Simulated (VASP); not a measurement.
# TiOs (Pm-3m) in VASP: a series of runs

TiOs is run at these levels: r2SCAN; tasks: single point.

All numbers are computed with VASP 6.6.1; they aren't measurements. Logs are shortened: lines on timing, memory, paths and dates and some standing lists are left out, and cuts for length are marked.

### 1 The cell of the first run

Symmetry: Pm-3m, No. 221, cubic system. The conventional cell has a = 3.081 Å, b = 3.081 Å, c = 3.081 Å, α = 90.00°, β = 90.00°, γ = 90.00°. Ti (site symmetry m-3m) has 8 Os at 2.67 Å and 6 Ti at 3.08 Å within 3.5 Å. Os (site symmetry m-3m) has 8 Ti at 2.67 Å and 6 Os at 3.08 Å within 3.5 Å.

### 2 Single point, r2SCAN

File POSCAR:

```
TiOs
1.0
    3.0809222874      0.0000000000      0.0000000000
    0.0000000000      3.0809222874      0.0000000000
    0.0000000000      0.0000000000      3.0809222874
Ti Os
1 1
Direct
    0.5000000000      0.5000000000      0.5000000000
    0.0000000000      0.0000000000      0.0000000000
```

File INCAR.step1:

```
SYSTEM = TiOs
  PREC = Accurate
  ENCUT = 520
  ISMEAR = 0
  SIGMA = 0.1
  LREAL = .FALSE.
  LASPH = .TRUE.
  NELM = 80
  NBANDS = 17
  GGA = PE
  ALGO = Normal
  EDIFF = 1E-4
  LWAVE = .TRUE.
  LCHARG = .FALSE.
```

File INCAR.step2:

```
SYSTEM = TiOs
  PREC = Accurate
  ENCUT = 520
  EDIFF = 1E-7
  ISMEAR = 0
  SIGMA = 0.1
  LREAL = .FALSE.
  LASPH = .TRUE.
  NELM = 80
  ALGO = Normal
  ISIF = 2
  LWAVE = .FALSE.
  LCHARG = .TRUE.
  METAGGA = R2SCAN
  LMIXTAU = .TRUE.
  LELF = .TRUE.
  LVHAR = .TRUE.
  NBANDS = 17
  ISTART = 1
```

File KPOINTS:

```
regular mesh
0
G
  14 14 14
  0 0 0
```

Potentials or basis: VASP PAW PBE potentials, release 64 (Ti_sv, Os).

On the command line:

```sh
cat potpaw_PBE.64/Ti_sv/POTCAR potpaw_PBE.64/Os/POTCAR > POTCAR
cp INCAR.step1 INCAR
mpirun -np 1 vasp_std > vasp.out
cp INCAR.step2 INCAR
mpirun -np 1 vasp_std > vasp.out
```

OUTCAR:

```text
SYSTEM = TiOs
   PREC = Accurate
   ENCUT = 520
   EDIFF = 1E-7
   ISMEAR = 0
   LREAL = .FALSE.
   LASPH = .TRUE.
   NELM = 80
   ISIF = 2
   METAGGA = R2SCAN
   ISTART = 1

 ion  position               nearest neighbor table
   1  0.500  0.500  0.500-   2 2.67   2 2.67   2 2.67   2 2.67   2 2.67   2 2.67   2 2.67   2 2.67

   2  0.000  0.000  0.000-   1 2.67   1 2.67   1 2.67   1 2.67   1 2.67   1 2.67   1 2.67   1 2.67

  LATTYP: Found a simple cubic cell.
 ALAT       =     3.0809222874

  Lattice vectors:

 A1 = (   3.0809222874,   0.0000000000,   0.0000000000)
 A2 = (   0.0000000000,   3.0809222874,   0.0000000000)
 A3 = (   0.0000000000,   0.0000000000,   3.0809222874)

Analysis of symmetry for initial positions (statically):
=====================================================================
 Subroutine PRICEL returns:
 Original cell was already a primitive cell.

 Routine SETGRP: Setting up the symmetry group for a
 simple cubic supercell.

 Subroutine GETGRP returns: Found 48 space group operations
 (whereof 48 operations were pure point group operations)
 out of a pool of 48 trial point group operations.

The static configuration has the point symmetry O_h .

Analysis of symmetry for dynamics (positions and initial velocities):
=====================================================================
 Subroutine PRICEL returns:
 Original cell was already a primitive cell.

 Routine SETGRP: Setting up the symmetry group for a
 simple cubic supercell.

 Subroutine GETGRP returns: Found 48 space group operations
 (whereof 48 operations were pure point group operations)
 out of a pool of 48 trial point group operations.

The dynamic configuration has the point symmetry O_h .

 Subroutine INISYM returns: Found 48 space group operations
 (whereof 48 operations are pure point group operations),
 and found     1 'primitive' translations

----------------------------------------------------------------------------------------

                                     Primitive cell

  volume of cell :      29.2444

  direct lattice vectors                    reciprocal lattice vectors
     3.080922287  0.000000000  0.000000000     0.324578132  0.000000000  0.000000000
     0.000000000  3.080922287  0.000000000     0.000000000  0.324578132  0.000000000
     0.000000000  0.000000000  3.080922287     0.000000000  0.000000000  0.324578132

  length of vectors
     3.080922287  3.080922287  3.080922287     0.324578132  0.324578132  0.324578132

  position of ions in fractional coordinates (direct lattice)
     0.500000000  0.500000000  0.500000000
     0.000000000  0.000000000  0.000000000

  ion indices of the primitive-cell ions
   primitive index   ion index
                 1           1
                 2           2

----------------------------------------------------------------------------------------

 KPOINTS: regular mesh

Automatic generation of k-mesh.
 Grid dimensions read from file:
 generate k-points for:   14   14   14

 Generating k-lattice:

  Cartesian coordinates                     Fractional coordinates (reciprocal lattice)
     0.023184152  0.000000000  0.000000000     0.071428571  0.000000000  0.000000000
     0.000000000  0.023184152  0.000000000     0.000000000  0.071428571  0.000000000
     0.000000000  0.000000000  0.023184152     0.000000000  0.000000000  0.071428571

  Length of vectors
     0.023184152  0.023184152  0.023184152

  Shift w.r.t. Gamma in fractional coordinates (k-lattice)
     0.000000000  0.000000000  0.000000000

 Subroutine IBZKPT returns following result:
 ===========================================

 Found    120 irreducible k-points:

 Following reciprocal coordinates:
            Coordinates               Weight
  0.000000  0.000000  0.000000      1.000000
  0.071429  0.000000  0.000000      6.000000
  0.142857  0.000000  0.000000      6.000000
  0.214286  0.000000  0.000000      6.000000
  0.285714  0.000000  0.000000      6.000000
  0.357143  0.000000  0.000000      6.000000
[... 16 lines left out ...]
  0.285714  0.214286  0.000000     24.000000
  0.357143  0.214286  0.000000     24.000000
 [... further k-points ...]
   k-points           NKPTS =    120   k-points in BZ     NKDIM =    120   number of bands    NBANDS=     17
   number of dos      NEDOS =    301   number of ions     NIONS =      2
   total plane-waves  NPLWV =  13824
   dimension x,y,z NGX =    24 NGY =   24 NGZ =   24
   dimension x,y,z NGXF=    48 NGYF=   48 NGZF=   48
   ions per type =               1   1
   NGX,Y,Z   is equivalent  to a cutoff of  12.95, 12.95, 12.95 a.u.
   NGXF,Y,Z  is equivalent  to a cutoff of  25.90, 25.90, 25.90 a.u.
 SYSTEM =  TiOs
   PREC   = accura    normal or accurate (medium, high low for compatibility)
   ISTART =      1    job   : 0-new  1-cont  2-samecut
   ICHARG =      0    charge: 1-file 2-atom 10-const
   ISPIN  =      1    spin polarized calculation?
   LNONCOLLINEAR =      F non collinear calculations
   LSORBIT =      F    spin-orbit coupling
   LASPH  =      T    aspherical Exc in radial PAW
   ENCUT  =  520.0 eV  38.22 Ry    6.18 a.u.   5.73  5.73  5.73*2*pi/ulx,y,z
   NELM   =     80;   NELMIN=  2; NELMDL=  0     # of ELM steps
   EDIFF  = 0.1E-06   stopping-criterion for ELM
   LREAL  =      F    real-space projection
   EDIFFG = 0.1E-05   stopping-criterion for IOM
   NSW    =      0    number of steps for IOM
   IBRION =     -1    ionic relax: 0-MD 1-quasi-New 2-CG
   NFREE  =      0    steps in history (QN), initial steepest desc. (CG)
   ISIF   =      2    stress and relaxation
   ISYM   =      2    0-nonsym 1-usesym 2-fastsym
   POTIM  = 0.5000    time-step for ionic-motion
   TEBEG  =    0.0;   TEEND  =   0.0 temperature during run
   PSTRESS=    0.0 pullay stress
   NELECT =      20.0000    total number of electrons
   NUPDOWN=      -1.0000    fix difference up-down
   EMIN   =  10.00;   EMAX   =-10.00  energy-range for DOS
   EFERMI =   0.00;   METHOD = LEGACY
   ISMEAR =     0;   SIGMA  =   0.10  broadening in eV -4-tet -1-fermi 0-gaus
   EFERMI_NEDOS =   21; number of points for ismear=-14 and -15
   IALGO  =     38    algorithm
   IMIX   =      4    mixing-type and parameters
     AMIX     =   0.40;   BMIX     =  1.00
     AMIX_MAG =   1.60;   BMIX_MAG =  1.00
  volume/ion in A,a.u.               =      14.62        98.68
  Fermi-wavevector in a.u.,A,eV,Ry     =   1.442350  2.725647 28.305212  2.080374
  Thomas-Fermi vector in A             =   2.560880
   LORBIT       =      0    0 simple, 1 ext, 2 COOP (PROOUT), +10 PAW based schemes
   METAGGA = R2SCAN    functional components
   LHFCALC =     F    Hartree Fock is set to
   AEXX    =    0.0000 exact exchange contribution
   IVDW    =     0    specifies the selected vdW correction
   LEPSILON=     F    determine dielectric tensor
   LRPA    =     F    only Hartree local field effects (RPA)
 non-spin polarized calculation
 Gauss-broadening in eV      SIGMA  =   0.10
  energy-cutoff  :      520.00
  volume of cell :       29.24
 maximum number of plane-waves:       840
 NGX is ok and might be reduce to    24
   NGX = 11   NGY = 11   NGZ = 11

 number of electron      20.0000005 magnetization

 Free energy of the ion-electron system (eV)
  ---------------------------------------------------
  ext. energy  EPLUGINS =         0.00000000
  ---------------------------------------------------
  free energy    TOTEN  =       -67.62413966 eV

  energy without entropy =      -67.62254198  energy(sigma->0) =      -67.62334082

 E-fermi :   9.3002     XC(G=0): -14.2373

 val. band max:        9.2615841512   @ k =   0.4286   0.4286   0.0000
 cond. band min:       9.4137323108   @ k =   0.5000   0.5000   0.1429
 fundamental gap:      0.1521481596
 Fermi energy:         9.3001767141

 k-point     1 :       0.0000    0.0000    0.0000
  band No.  band energies     occupation
      1     -50.0823      2.00000
      2     -25.1747      2.00000
      3     -25.1747      2.00000
      4     -25.1747      2.00000
      5       0.3469      2.00000
      6       3.8902      2.00000
[... 9 lines left out ...]
     16      18.6706      0.00000
     17      18.6706      0.00000

 k-point     2 :       0.0714    0.0000    0.0000
  band No.  band energies     occupation
      1     -50.0811      2.00000
      2     -25.1875      2.00000
      3     -25.1745      2.00000
      4     -25.1745      2.00000
      5       0.4632      2.00000
      6       3.9462      2.00000
[... 9 lines left out ...]
     16      18.2493      0.00000
     17      19.0584      0.00000

 k-point     3 :       0.1429    0.0000    0.0000
  band No.  band energies     occupation
      1     -50.0773      2.00000
      2     -25.2230      2.00000
      3     -25.1736      2.00000
      4     -25.1736      2.00000
      5       0.8018      2.00000
      6       4.1117      2.00000
[... 9 lines left out ...]
     16      17.2095      0.00000
     17      20.0508      0.00000

 k-point     4 :       0.2143    0.0000    0.0000
  band No.  band energies     occupation
      1     -50.0720      2.00000
      2     -25.2741      2.00000
      3     -25.1724      2.00000
      4     -25.1724      2.00000
      5       1.3313      2.00000
      6       4.3773      2.00000
[... 9 lines left out ...]
     16      15.9284      0.00000
     17      21.3831      0.00000

 k-point     5 :       0.2857    0.0000    0.0000
  band No.  band energies     occupation
      1     -50.0660      2.00000
      2     -25.3302      2.00000
      3     -25.1711      2.00000
      4     -25.1711      2.00000
      5       1.9935      2.00000
      6       4.7234      2.00000
[... 9 lines left out ...]
     16      14.6939      0.00000
     17      22.8809      0.00000

 k-point     6 :       0.3571    0.0000    0.0000
  band No.  band energies     occupation
      1     -50.0605      2.00000
      2     -25.3804      2.00000
      3     -25.1698      2.00000
      4     -25.1698      2.00000
      5       2.6906      2.00000
      6       5.1096      2.00000
[... 9 lines left out ...]
     16      13.7631      0.00000
     17      24.4100      0.00000

 k-point     7 :       0.4286    0.0000    0.0000
  band No.  band energies     occupation
      1     -50.0568      2.00000
      2     -25.4150      2.00000
      3     -25.1690      2.00000
      4     -25.1690      2.00000
      5       3.2635      2.00000
      6       5.4511      2.00000
[... 9 lines left out ...]
     16      13.3291      0.00000
     17      25.7655      0.00000

 k-point     8 :       0.5000    0.0000    0.0000
  band No.  band energies     occupation
      1     -50.0555      2.00000
      2     -25.4272      2.00000
      3     -25.1687      2.00000
      4     -25.1687      2.00000
      5       3.4959      2.00000
      6       5.5987      2.00000
[... 9 lines left out ...]
     16      13.2375      0.00000
     17      25.8454      0.00000
[... 203 lines left out ...]
      1     -50.0569      2.00000
      2     -25.3715      2.00000
      3     -25.2094      2.00000
      4     -25.1655      2.00000
      5       2.9545      2.00000
      6       5.1158      2.00000
[... 9 lines left out ...]
     16      14.2592      0.00000
     17      21.9922      0.00000

 k-point    20 :       0.4286    0.1429    0.0000
  band No.  band energies     occupation
      1     -50.0534      2.00000
      2     -25.4044      2.00000
      3     -25.2074      2.00000
      4     -25.1641      2.00000
      5       3.4716      2.00000
      6       5.2648      2.00000
[... 9 lines left out ...]
     16      13.4777      0.00000
     17      22.8172      0.00000

 k-point    21 :       0.5000    0.1429    0.0000
  band No.  band energies     occupation
      1     -50.0522      2.00000
      2     -25.4161      2.00000
      3     -25.2067      2.00000
      4     -25.1636      2.00000
      5       3.6879      2.00000
      6       5.2782      2.00000
[... 9 lines left out ...]
     16      13.2473      0.00000
     17      23.1725      0.00000

 k-point    22 :       0.2143    0.2143    0.0000
  band No.  band energies     occupation
      1     -50.0629      2.00000
      2     -25.2755      2.00000
      3     -25.2515      2.00000
      4     -25.1669      2.00000
      5       2.1586      2.00000
      6       4.7352      2.00000
[... 9 lines left out ...]
     16      17.0053      0.00000
     17      19.0914      0.00000

 k-point    23 :       0.2857    0.2143    0.0000
  band No.  band energies     occupation
      1     -50.0577      2.00000
      2     -25.3174      2.00000
      3     -25.2551      2.00000
      4     -25.1637      2.00000
      5       2.6736      2.00000
      6       4.8738      2.00000
[... 9 lines left out ...]
     16      15.9437      0.00000
     17      19.6759      0.00000

 k-point    24 :       0.3571    0.2143    0.0000
  band No.  band energies     occupation
      1     -50.0531      2.00000
      2     -25.3620      2.00000
      3     -25.2512      2.00000
      4     -25.1609      2.00000
      5       3.1819      2.00000
      6       4.9302      2.00000
[... 9 lines left out ...]
     16      14.6438      0.00000
     17      20.5478      0.00000

 [... further k-points ...]
[... 5 lines left out ...]
  --------------------------------------------------------------------------------------
  -------------------------------------------------------------------------------------
  Total        0.1514005      0.1514005      0.1514005      0.0000000     -0.0000000      0.0000000
  in kB        8.2946037      8.2946037      8.2946037      0.0000000     -0.0000000      0.0000000
  external PRESSURE =       8.2946037 kB  Pullay stress =       0.0000000 kB

 VOLUME and BASIS-vectors are now :
 -----------------------------------------------------------------------------
  energy-cutoff  :      520.00
  volume of cell :       29.24
      direct lattice vectors                 reciprocal lattice vectors
     3.080922287  0.000000000  0.000000000     0.324578132  0.000000000  0.000000000
     0.000000000  3.080922287  0.000000000     0.000000000  0.324578132  0.000000000
     0.000000000  0.000000000  3.080922287     0.000000000  0.000000000  0.324578132

 POSITION                                       TOTAL-FORCE (eV/Angst)
 -----------------------------------------------------------------------------------
      1.54046      1.54046      1.54046         0.000000      0.000000      0.000000
      0.00000      0.00000      0.00000         0.000000      0.000000      0.000000
 -----------------------------------------------------------------------------------
    total drift:                                0.000000      0.000000     -0.000000

  FREE ENERGIE OF THE ION-ELECTRON SYSTEM (eV)
  ---------------------------------------------------
  free  energy   TOTEN  =       -67.6241396604 eV

  energy  without entropy=      -67.6225419771  energy(sigma->0) =      -67.62334082
```

It took 3 min on 1 thread of Oxide Virtual Turin-like, shared host; peak memory 0.16 GiB.

What came out:

* Free energy: -67.6241 eV
* Pressure: 0.8 GPa
* Band gap on the k mesh: zero (bands 10 and 11 overlap by 1.24 eV)

Levels at points of the mesh, in eV from the Fermi level:
| k point | band 8 | band 9 | band 10 | band 11 | band 12 | band 13 |
| --- | --- | --- | --- | --- | --- | --- |
| (0.00, 0.00, 0.00) | -1.40 | -1.40 | -1.40 | 2.13 | 2.13 | 3.82 |
| (0.50, 0.00, 0.00) | -1.79 | -1.79 | -0.74 | -0.18 | 0.74 | 0.74 |
| (0.50, 0.50, 0.00) | -3.33 | 0.84 | 0.84 | 1.31 | 1.45 | 2.38 |
| (0.50, 0.50, 0.50) | -1.62 | -1.62 | -1.62 | 1.57 | 1.57 | 3.29 |

Caveat: the PAW data sets were made with another functional, which shifts forces and pressure a little; spin-orbit coupling is left out, which moves the levels of the heavy elements.

### 3 Single point, r2SCAN (15.06 Å³/atom)

This run uses another cell than the first one, of 15.06 Å³/atom.

File POSCAR:

```
TiOs
1.0
    3.1114284524      0.0000000000      0.0000000000
    0.0000000000      3.1114284524      0.0000000000
    0.0000000000      0.0000000000      3.1114284524
Ti Os
1 1
Direct
    0.5000000000      0.5000000000      0.5000000000
    0.0000000000      0.0000000000      0.0000000000
```

File INCAR.step1:

```
SYSTEM = TiOs
PREC = Accurate
ENCUT = 520
ISMEAR = 0
SIGMA = 0.1
LREAL = .FALSE.
LASPH = .TRUE.
NELM = 100
NBANDS = 17
GGA = PE
ALGO = Normal
EDIFF = 1E-4
LWAVE = .TRUE.
LCHARG = .FALSE.
```

File INCAR.step2:

```
SYSTEM = TiOs
PREC = Accurate
ENCUT = 520
EDIFF = 1E-6
ISMEAR = 0
SIGMA = 0.1
LREAL = .FALSE.
LASPH = .TRUE.
NELM = 100
ALGO = Normal
ISIF = 2
LWAVE = .FALSE.
LCHARG = .FALSE.
METAGGA = R2SCAN
LMIXTAU = .TRUE.
NBANDS = 17
ISTART = 1
```

KPOINTS is that of step 2.

Potentials or basis: VASP PAW PBE potentials, release 64 (Ti_sv, Os).

On the command line:

```sh
cat potpaw_PBE.64/Ti_sv/POTCAR potpaw_PBE.64/Os/POTCAR > POTCAR
cp INCAR.step1 INCAR
mpirun -np 1 vasp_std > vasp.out
cp INCAR.step2 INCAR
mpirun -np 1 vasp_std > vasp.out
```

Wall time 3 min (1 thread of Oxide Virtual Turin-like, shared host); peak memory 0.16 GiB.

The run converged. Its results:

* Free energy: -67.6083 eV
* Pressure: -6.6 GPa
* Band gap on the k mesh: zero (bands 10 and 11 overlap by 1.12 eV)

Levels at points of the mesh, in eV from the Fermi level:
```csv
k point,band 6,band 7,band 8,band 9,band 10,band 11,band 12,band 13,band 14,band 15
"(0.00, 0.00, 0.00)",-5.18,-5.18,-1.35,-1.35,-1.35,2.07,2.07,3.66,3.66,3.66
"(0.50, 0.00, 0.00)",-3.53,-3.49,-1.73,-1.73,-0.65,-0.19,0.73,0.73,2.03,2.08
"(0.50, 0.50, 0.00)",-5.39,-3.20,-3.20,0.77,0.77,1.25,1.39,2.30,3.10,4.19
"(0.50, 0.50, 0.50)",-3.83,-3.83,-1.56,-1.56,-1.56,1.50,1.50,3.18,3.18,6.86
```

Caveat: the cell stands under tension; the PAW data sets were made with another functional, which shifts forces and pressure a little; spin-orbit coupling is left out, which moves the levels of the heavy elements.

The gap in the log of VASP goes by the Fermi energy; the results here count the filled bands.